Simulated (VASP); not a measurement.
# Cu3Pt in VASP: notebook, part 2 of 2

VASP 6.6.1. The steps go on from the part before.

## (3) Single point, PBEsol

INCAR reads:

```
SYSTEM = Cu3Pt
  ALGO = Normal
  EDIFF = 1E-6
  ENCUT = 520
  GGA = PS
  GGA_COMPAT = .FALSE.
  ISIF = 2
  ISMEAR = 0
  LASPH = .TRUE.
  LCHARG = .TRUE.
  LELF = .TRUE.
  LREAL = .FALSE.
  LVHAR = .TRUE.
  LWAVE = .FALSE.
  NBANDS = 53
  NELM = 120
  PREC = Accurate
  SIGMA = 0.1
```

KPOINTS reads:

```
k-points
0
G
  1 2 2
  0 0 0
```

POSCAR reads:

```
Cu3Pt
1.0
    7.4200000000      0.0000000000      0.0000000000
    0.0000000000      3.7100000000      0.0000000000
    0.0000000000      0.0000000000      3.7100000000
Cu Pt
6 2
Direct
    0.0031256065      0.5035444744      0.5115226415
    0.2483869272     -0.0034832884      0.5047134771
    0.2477359838      0.5032024259      0.0085336927
    0.5019944744      0.4947164420      0.4927725067
    0.7488536388      0.0010231806      0.4986455526
    0.7477142857      0.4983962264      0.0034679245
   -0.0019555256     -0.0017450135      0.0046652291
    0.4991525606      0.0009258760     -0.0007854447
```

Potentials or basis: VASP PAW PBE potentials, release 64 (Cu, Pt).

The run is started by

```sh
$ cat potpaw_PBE.64/Cu/POTCAR potpaw_PBE.64/Pt/POTCAR > POTCAR
$ mpirun -np 1 vasp_std > vasp.out
```

OUTCAR:

```text
SYSTEM = Cu3Pt
   EDIFF = 1E-6
   ENCUT = 520
   GGA = PS
   ISIF = 2
   ISMEAR = 0
   LASPH = .TRUE.
   LREAL = .FALSE.
   NELM = 120
   PREC = Accurate

 ion  position               nearest neighbor table
   1  0.003  0.504  0.512-   2 2.58   3 2.59   7 2.59   3 2.60   2 2.62   7 2.62   7 2.63   6 2.63
                             5 2.64   5 2.65   7 2.66   6 2.67
   2  0.248  0.997  0.505-   1 2.58   3 2.60   8 2.61   3 2.62   1 2.62   7 2.63   7 2.63   3 2.63
                             4 2.64   8 2.64   4 2.65   3 2.65
   3  0.248  0.503  0.009-   1 2.59   2 2.60   1 2.60   4 2.61   7 2.61   2 2.62   8 2.63   2 2.63
                             7 2.63   8 2.64   2 2.65   4 2.69
   4  0.502  0.495  0.493-   6 2.57   8 2.59   5 2.59   3 2.61   8 2.62   5 2.62   8 2.62   6 2.63
                             2 2.64   2 2.65   8 2.66   3 2.69
   5  0.749  0.001  0.499-   4 2.59   7 2.60   6 2.60   6 2.62   8 2.62   8 2.62   4 2.62   6 2.63
                             7 2.64   1 2.64   6 2.64   1 2.65
   6  0.748  0.498  0.003-   4 2.57   5 2.60   8 2.61   5 2.62   8 2.62   7 2.62   7 2.63   5 2.63
                             4 2.63   1 2.63   5 2.64   1 2.67
   7  0.998  0.998  0.005-   1 2.59   5 2.60   3 2.61   1 2.62   6 2.62   2 2.63   2 2.63   6 2.63
                             1 2.63   3 2.63   5 2.64   1 2.66
   8  0.499  0.001  0.999-   4 2.59   6 2.61   2 2.61   5 2.62   6 2.62   4 2.62   5 2.62   4 2.62
[... 192 lines left out ...]
      6       3.2718      2.00000
[... 213 lines left out ...]
     52      13.3425      0.00000
     53      17.0166      0.00000

------------------------ aborting loop because EDIFF is reached ----------------------------------------

  FORCE on cell =-STRESS in cart. coord.  units (eV):
  Direction    XX          YY          ZZ          XY          YZ          ZX
  --------------------------------------------------------------------------------------
  -------------------------------------------------------------------------------------
  Total       -3.6788703     -3.7026139     -3.6815791      0.0029522      0.0238450     -0.0048907
  in kB      -57.7129580    -58.0854400    -57.7554526      0.0463126      0.3740734     -0.0767244
  external PRESSURE =     -57.8512835 kB  Pullay stress =       0.0000000 kB

 VOLUME and BASIS-vectors are now :
 -----------------------------------------------------------------------------
  energy-cutoff  :      520.00
  volume of cell :      102.13
      direct lattice vectors                 reciprocal lattice vectors
     7.420000000  0.000000000  0.000000000     0.134770889  0.000000000  0.000000000
     0.000000000  3.710000000  0.000000000     0.000000000  0.269541779  0.000000000
     0.000000000  0.000000000  3.710000000     0.000000000  0.000000000  0.269541779

 POSITION                                       TOTAL-FORCE (eV/Angst)
 -----------------------------------------------------------------------------------
      0.02319      1.86815      1.89775        -0.169172     -0.119862     -0.126313
      1.84303      3.69708      1.87249         0.080881      0.043046     -0.030284
      1.83820      1.86688      0.03166         0.116568     -0.116067     -0.062477
      3.72480      1.83540      1.82819        -0.137808      0.125758      0.189172
      5.55649      0.00380      1.84998         0.060240      0.001184      0.117110
      5.54804      1.84905      0.01287         0.115022      0.039393     -0.082902
      7.40549      3.70353      0.01731         0.009770      0.137403      0.071455
      3.70371      0.00343      3.70709        -0.075500     -0.110854     -0.075761
 -----------------------------------------------------------------------------------
    total drift:                                0.002325      0.000752     -0.000771

  FREE ENERGIE OF THE ION-ELECTRON SYSTEM (eV)
  ---------------------------------------------------
  free  energy   TOTEN  =       -38.7780563272 eV

  energy  without entropy=      -38.6148250082  energy(sigma->0) =      -38.69644067
```

It took 22 s on 1 thread of Intel Xeon 6975P-C (Granite Rapids), shared host; peak memory 0.2 GiB.

What came out:

```yaml
Free_energy: -38.7781 eV
Pressure: -5.8 GPa
Largest_force: 0.266 eV/Å
Band_gap_on_the_k_mesh: zero (bands 43 and 44 overlap by 0.11 eV)
```

Forces on the atoms (eV/Å):
```
Cu  -0.169 -0.120 -0.126
Cu   0.081  0.043 -0.030
Cu   0.117 -0.116 -0.062
Cu  -0.138  0.126  0.189
Cu   0.060  0.001  0.117
Cu   0.115  0.039 -0.083
Pt   0.010  0.137  0.071
Pt  -0.075 -0.111 -0.076
```

Caveat: the k points lie up to 0.85 Å⁻¹ apart; the PAW data sets were made with another functional, which shifts forces and pressure a little; spin-orbit coupling is left out, which moves the levels of the heavy elements.

## (4) Single point, PBEsol

INCAR reads:

```
ALGO = Normal
EDIFF = 1E-6
ENCUT = 520
GGA = PS
GGA_COMPAT = False
ISIF = 2
ISMEAR = 0
LASPH = True
LCHARG = True
LELF = True
LREAL = False
LVHAR = True
LWAVE = False
NBANDS = 53
NELM = 120
PREC = Accurate
SIGMA = 0.1
```

KPOINTS reads:

```
k-points
0
Gamma
  1 2 2
```

POSCAR reads:

```
Cu3Pt
1.0
    7.4200000000      0.0000000000      0.0000000000
    0.0000000000      3.7100000000      0.0000000000
    0.0000000000      0.0000000000      3.7100000000
Cu Pt
6 2
Direct
    0.0043076819      0.5037735849      0.5171315364
    0.2487076819     -0.0020231806      0.5084358491
    0.2447249326      0.5048315364      0.0097916442
    0.5022578167      0.4924347709      0.4901795148
    0.7460932615      0.0016929919      0.4965757412
    0.7459502695      0.5011215633      0.0035603774
   -0.0022830189     -0.0015450135      0.0088795148
    0.4976160377      0.0006417790     -0.0017741240
```

The run is started by

```sh
$ cat potpaw_PBE.64/Cu/POTCAR potpaw_PBE.64/Pt/POTCAR > POTCAR
$ mpirun -np 1 vasp_std > vasp.out
```

Wall time 24 s (1 thread of Intel Xeon 6975P-C (Granite Rapids), shared host); peak memory 0.2 GiB.

The run converged. Its results:

```
Free energy            : -38.7609 eV
Pressure               : -5.6 GPa
Largest force          : 0.357 eV/Å
Band gap on the k mesh : zero (bands 43 and 44 overlap by 0.10 eV)
```

Forces on the atoms (eV/Å):
```
Cu  -0.272 -0.110 -0.174
Cu   0.083  0.028 -0.098
Cu   0.207 -0.149 -0.034
Cu  -0.205  0.184  0.227
Cu   0.141 -0.008  0.200
Cu   0.237 -0.027 -0.088
Pt  -0.108  0.183  0.045
Pt  -0.082 -0.102 -0.079
```

Stress tensor (GPa, compression positive):
```
-5.50  0.04  0.02
 0.04 -5.63  0.03
 0.02  0.03 -5.58
```

Levels at points of the mesh, in eV from the Fermi level:
```tsv
k point	band 39	band 40	band 41	band 42	band 43	band 44	band 45	band 46
(0.00, 0.00, 0.00)	-0.57	-0.08	-0.02	-0.02	-0.02	2.14	2.15	2.15
(0.00, 0.50, 0.00)	-1.21	-1.19	-1.01	-0.08	0.01	0.01	0.94	1.97
(0.00, 0.00, 0.50)	-1.21	-1.20	-1.01	-0.08	0.01	0.01	0.93	1.97
(0.00, 0.50, 0.50)	-0.52	-0.40	-0.38	-0.10	-0.10	-0.09	0.01	0.01
```

Caveat: the k points lie up to 0.85 Å⁻¹ apart; the PAW data sets were made with another functional, which shifts forces and pressure a little; spin-orbit coupling is left out, which moves the levels of the heavy elements.

## (5) Molecular dynamics, PBEsol

INCAR reads:

```
PREC = Normal
ENCUT = 440
EDIFF = 1E-5
ISMEAR = 0
SIGMA = 0.1
LREAL = False
LASPH = True
NELM = 120
ALGO = Normal
ISIF = 2
LWAVE = False
LCHARG = False
GGA = PS
NBANDS = 53
IBRION = 0
NSW = 10
POTIM = 3.0
TEBEG = 300.0
TEEND = 300.0
ISYM = 0
NELMIN = 4
RANDOM_SEED = 886 0 0
MDALGO = 3
LANGEVIN_GAMMA = 10 10
GGA_COMPAT = False
MAXMIX = 40
```

KPOINTS reads:

```
regular mesh
0
Gamma
  1 2 2
```

POSCAR reads:

```
Cu3Pt
1.0
    7.4200000000      0.0000000000      0.0000000000
    0.0000000000      3.7100000000      0.0000000000
    0.0000000000      0.0000000000      3.7100000000
Cu Pt
6 2
Direct
    0.0000000000      0.5000000000      0.5000000000
    0.2500000000      0.0000000000      0.5000000000
    0.2500000000      0.5000000000      0.0000000000
    0.5000000000      0.5000000000      0.5000000000
    0.7500000000      0.0000000000      0.5000000000
    0.7500000000      0.5000000000      0.0000000000
    0.0000000000      0.0000000000      0.0000000000
    0.5000000000      0.0000000000      0.0000000000
```

The run is started by

```sh
$ cat potpaw_PBE.64/Cu/POTCAR potpaw_PBE.64/Pt/POTCAR > POTCAR
$ mpirun -np 1 vasp_std > vasp.out
```

Run time: 54 s. Hardware: 1 thread of Intel Xeon 6975P-C (Granite Rapids), shared host; peak memory 0.17 GiB.

Step by step:
| step | potential energy change (eV) | largest force (eV/Å) | pressure (GPa) | volume (Å³) | temperature (K) |
| --- | --- | --- | --- | --- | --- |
| 1 | 0.0000 | 0.0004 | -6.68 | 102.13 | 297 |
| 2 | 0.0018 | 0.1062 | -6.29 | 102.13 | 288 |
| 3 | 0.0065 | 0.2263 | -6.25 | 102.13 | 282 |
| 4 | 0.0142 | 0.3309 | -6.12 | 102.13 | 297 |
| 5 | 0.0256 | 0.4427 | -6.03 | 102.13 | 306 |
| 6 | 0.0402 | 0.5364 | -6.28 | 102.13 | 272 |
| 7 | 0.0555 | 0.6166 | -5.62 | 102.13 | 245 |
| 8 | 0.0730 | 0.6804 | -5.36 | 102.13 | 233 |
| 9 | 0.0908 | 0.7566 | -5.06 | 102.13 | 245 |
| 10 | 0.1104 | 0.8191 | -4.95 | 102.13 | 271 |

Caveat: the k points lie up to 0.85 Å⁻¹ apart; the PAW data sets were made with another functional, which shifts forces and pressure a little; spin-orbit coupling is left out, which moves the levels of the heavy elements.

## (6) Summary

| task | cell | cutoff (eV) | gap on the mesh (eV) | pressure (GPa) | largest force (eV/Å) |
| --- | --- | --- | --- | --- | --- |
| single point | as given, atomic positions A | 520 | none | -5.7 | 0.08 |
| single point | as given, atomic positions B | 520 | none | -5.8 | 0.27 |
| single point | as given, atomic positions C | 520 | none | -5.6 | 0.36 |
| molecular dynamics | as given, atomic positions D | 440 | - | - | - |

Alike in all rows: level PBEsol; potentials or basis VASP PAW PBE potentials, release 64 (Cu, Pt); no spin polarisation; k mesh 1 × 2 × 2; smearing gaussian 0.1 eV.

Caveats: all runs use coarse meshes; the PAW data sets were made with another functional, which shifts forces and pressure a little; spin-orbit coupling is left out, which moves the levels of the heavy elements.

Absolute energies hang on the potentials; compare differences alone.
